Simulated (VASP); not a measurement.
# Mg2ZnP2 (P3m1) in VASP: further runs, part 3 of 3

VASP 6.6.1. Earlier steps stand in the parts before.

## Step 6: Relaxation of cell and atoms, PBEsol

This run uses another cell than the first one, of 18.26 Å³/atom.

Contents of INCAR:

```
  PREC = Accurate
  ENCUT = 600
  EDIFF = 1E-6
  ISMEAR = 0
  SIGMA = 0.01
  LREAL = F
  LASPH = T
  NELM = 60
  ALGO = Normal
  ISIF = 3
  LWAVE = F
  LCHARG = F
  GGA = PS
  IBRION = 2
  NSW = 80
  EDIFFG = -0.03
```

Contents of KPOINTS:

```
Automatic mesh
0
Gamma
  6 6 4
```

Contents of POSCAR:

```
Mg2ZnP2
1.0
    4.0140660000      0.0000000000      0.0000000000
   -2.0070330000      3.4762830000      0.0000000000
    0.0000000000      0.0000000000      6.5438780000
Mg Zn P
2 1 2
Direct
    0.3333333333      0.6666666667      0.6341530000
    0.0000000000      0.0000000000      0.9942740000
    0.6666666667      0.3333333333      0.3614170000
    0.6666666667      0.3333333333      0.7667080000
    0.3333333333      0.6666666667      0.2434480000
```

Potentials or basis: VASP PAW PBE potentials, release 64 (Mg, Zn, P).

Command:

```
$ cat potpaw_PBE.64/Mg/POTCAR potpaw_PBE.64/Zn/POTCAR potpaw_PBE.64/P/POTCAR > POTCAR
$ mpirun -np 1 vasp_std > vasp.out
```

Wall time 62 s (1 thread of Intel Xeon 6975P-C (Granite Rapids), shared host); peak memory 0.26 GiB.

The run converged. Its results:

```
Free energy                           : -19.1377 eV
Relaxed volume                        : 18.02 Å³/atom
Relaxed cell                          : a = 4.003 Å, b = 4.003 Å, c = 6.493 Å, α = 90.00°, β = 90.00°, γ = 120.00°
Space group after relaxing (to 0.1 Å) : P3m1 (No. 156)
Energy gained by relaxing             : 1.1 meV/atom
Ionic steps                           : 5
Pressure after relaxing               : 0.0 GPa
Largest force after relaxing          : 0.012 eV/Å
Band gap on the k mesh                : 1.04 eV (least direct gap 1.30 eV)
```

Forces on the atoms (eV/Å):
```
Mg   0.000  0.000 -0.003
Mg   0.000  0.000  0.011
Zn   0.000  0.000  0.008
P    0.000  0.000 -0.012
P    0.000  0.000 -0.004
```

The path:
```csv
step,energy change (eV),largest force (eV/Å),pressure (GPa),volume (Å³)
1,0.0000,0.1237,-0.71,91.31
2,-0.0036,0.1118,0.06,90.25
3,-0.0037,0.1128,0.20,90.07
4,-0.0050,0.0576,0.12,90.09
5,-0.0054,0.0121,-0.02,90.11
```

Final structure:
```
Mg Zn P
1.0
     4.00300    0.00000    0.00000
    -2.00150    3.46670    0.00000
     0.00000    0.00000    6.49330
Mg Zn P
2 1 2
Direct
  0.33333 0.66667 0.63345
  0.00000 0.00000 0.99420
  0.66667 0.33333 0.36211
  0.66667 0.33333 0.76985
  0.33333 0.66667 0.24039
```

Levels at points of the mesh, in eV from the valence-band top:
```
           k point  band 11  band 12  band 13  band 14  band 15  band 16
(0.00, 0.00, 0.00)    -0.13    -0.13     0.00     1.30     2.33     3.98
(0.50, 0.00, 0.00)    -2.45    -2.20    -0.99     1.08     2.61     2.96
(0.00, 0.00, 0.50)    -0.78    -0.45    -0.45     1.98     2.92     3.73
(0.50, 0.00, 0.50)    -1.92    -1.71    -1.49     1.11     1.79     2.44
```

Caveat: the PAW data sets were made with another functional, which shifts forces and pressure a little. A k mesh can miss the band edges.

## Step 7: Relaxation of cell and atoms, LDA

This run uses another cell than the first one, of 18.26 Å³/atom.

Contents of INCAR:

```
PREC = Accurate
ENCUT = 600
EDIFF = 1E-6
ISMEAR = 0
SIGMA = 0.01
LREAL = F
LASPH = T
NELM = 100
ALGO = Normal
ISIF = 3
LWAVE = F
LCHARG = F
IBRION = 2
NSW = 80
EDIFFG = -0.03
```

Contents of KPOINTS:

```
regular mesh
0
Gamma
  6 6 4
```

POSCAR is that of step 6.

Potentials or basis: VASP PAW LDA potentials, release 64 (Mg, Zn, P).

Command:

```
$ cat potpaw_LDA.64/Mg/POTCAR potpaw_LDA.64/Zn/POTCAR potpaw_LDA.64/P/POTCAR > POTCAR
$ mpirun -np 1 vasp_std > vasp.out
```

It took 58 s on 1 thread of Intel Xeon 6975P-C (Granite Rapids), shared host; peak memory 0.22 GiB.

It converged, with:

```
Free energy                           : -20.3553 eV
Relaxed volume                        : 17.41 Å³/atom
Relaxed cell                          : a = 3.958 Å, b = 3.958 Å, c = 6.417 Å, α = 90.00°, β = 90.00°, γ = 120.00°
Space group after relaxing (to 0.1 Å) : P3m1 (No. 156)
Energy gained by relaxing             : 9.1 meV/atom
Ionic steps                           : 5
Pressure after relaxing               : 0.0 GPa
Largest force after relaxing          : 0.022 eV/Å
Band gap on the k mesh                : 1.01 eV (least direct gap 1.38 eV)
```

Forces on the atoms (eV/Å):
```
Mg   0.000  0.000 -0.006
Mg   0.000  0.000  0.017
Zn   0.000  0.000  0.022
P    0.000  0.000 -0.020
P    0.000  0.000 -0.013
```

The path:
```csv
step,energy change (eV),largest force (eV/Å),pressure (GPa),volume (Å³)
1,0.0000,0.0537,-3.21,91.31
2,-0.0391,0.2103,0.80,86.57
3,-0.0411,0.1704,0.03,87.38
4,-0.0437,0.1133,0.01,87.26
5,-0.0453,0.0221,0.01,87.04
```

Final structure:
```cif
data_structure
_symmetry_space_group_name_H-M 'P 1'
_symmetry_Int_Tables_number 1
_cell_length_a 3.9577
_cell_length_b 3.9577
_cell_length_c 6.4168
_cell_angle_alpha 90.000
_cell_angle_beta 90.000
_cell_angle_gamma 120.000
_cell_volume 87.04
loop_
_atom_site_label
_atom_site_type_symbol
_atom_site_fract_x
_atom_site_fract_y
_atom_site_fract_z
_atom_site_occupancy
Mg1 Mg 0.33333 0.66667 0.63300 1
Mg2 Mg 0.00000 0.00000 0.99396 1
Zn1 Zn 0.66667 0.33333 0.36275 1
P1 P 0.66667 0.33333 0.77023 1
P2 P 0.33333 0.66667 0.24006 1
```

Levels at points of the mesh, in eV from the valence-band top:
```
           k point  band 9  band 10  band 11  band 12  band 13  band 14  band 15  band 16  band 17
(0.00, 0.00, 0.00)   -1.11    -1.11    -0.13    -0.13     0.00     1.38     2.43     3.95     3.95
(0.50, 0.00, 0.00)   -4.38    -3.76    -2.54    -2.29    -1.03     1.03     2.62     2.97     4.04
(0.00, 0.00, 0.50)   -2.93    -0.81    -0.81    -0.46    -0.46     2.03     2.97     3.69     3.69
(0.50, 0.00, 0.50)   -5.12    -2.05    -1.99    -1.78    -1.54     1.08     1.78     2.39     3.11
```

## Step 8: Summary

| task | level | potentials or basis | cell | cutoff (eV) | gap on the mesh (eV) | pressure (GPa) | relaxed volume (Å³/atom) | largest force (eV/Å) |
| --- | --- | --- | --- | --- | --- | --- | --- | --- |
| single point | BLYP+D3(BJ) | VASP PAW PBE potentials, release 64 (Mg, Zn, P) | a = 3.955, b = 3.955, c = 6.421 Å, angles 90.0, 90.0, 120.0°, 5 atoms, atomic positions A | 520 | 1.19 | 0.0 | - | 0.02 |
| single point | LDA | VASP PAW LDA potentials, release 64 (Mg, Zn, P) | a = 3.961, b = 3.961, c = 6.432 Å, angles 90.0, 90.0, 120.0°, 5 atoms, atomic positions B | 520 | 1.02 | -0.2 | - | 0.02 |
| single point | PBEsol | VASP PAW PBE potentials, release 64 (Mg, Zn, P) | a = 4.003, b = 4.003, c = 6.497 Å, angles 90.0, 90.0, 120.0°, 5 atoms, atomic positions C | 520 | 1.04 | 0.0 | - | 0.02 |
| relaxation of cell and atoms | BLYP+D3(BJ) | VASP PAW PBE potentials, release 64 (Mg, Zn, P) | relaxed from a = 4.014, b = 4.014, c = 6.544 Å, angles 90.0, 90.0, 120.0°, 5 atoms, atomic positions D | 600 | 1.18 | 0.0 | 17.40 | 0.03 |
| relaxation of cell and atoms | PBEsol | VASP PAW PBE potentials, release 64 (Mg, Zn, P) | relaxed from a = 4.014, b = 4.014, c = 6.544 Å, angles 90.0, 90.0, 120.0°, 5 atoms, atomic positions D | 600 | 1.04 | 0.0 | 18.02 | 0.01 |
| relaxation of cell and atoms | LDA | VASP PAW LDA potentials, release 64 (Mg, Zn, P) | relaxed from a = 4.014, b = 4.014, c = 6.544 Å, angles 90.0, 90.0, 120.0°, 5 atoms, atomic positions D | 600 | 1.01 | 0.0 | 17.41 | 0.02 |

Alike in all rows: no spin polarisation; k mesh 6 × 6 × 4; smearing gaussian 0.01 eV.

Caveats: the PAW data sets were made with another functional, which shifts forces and pressure a little (at least some runs).

Absolute energies hang on the potentials; compare differences alone.
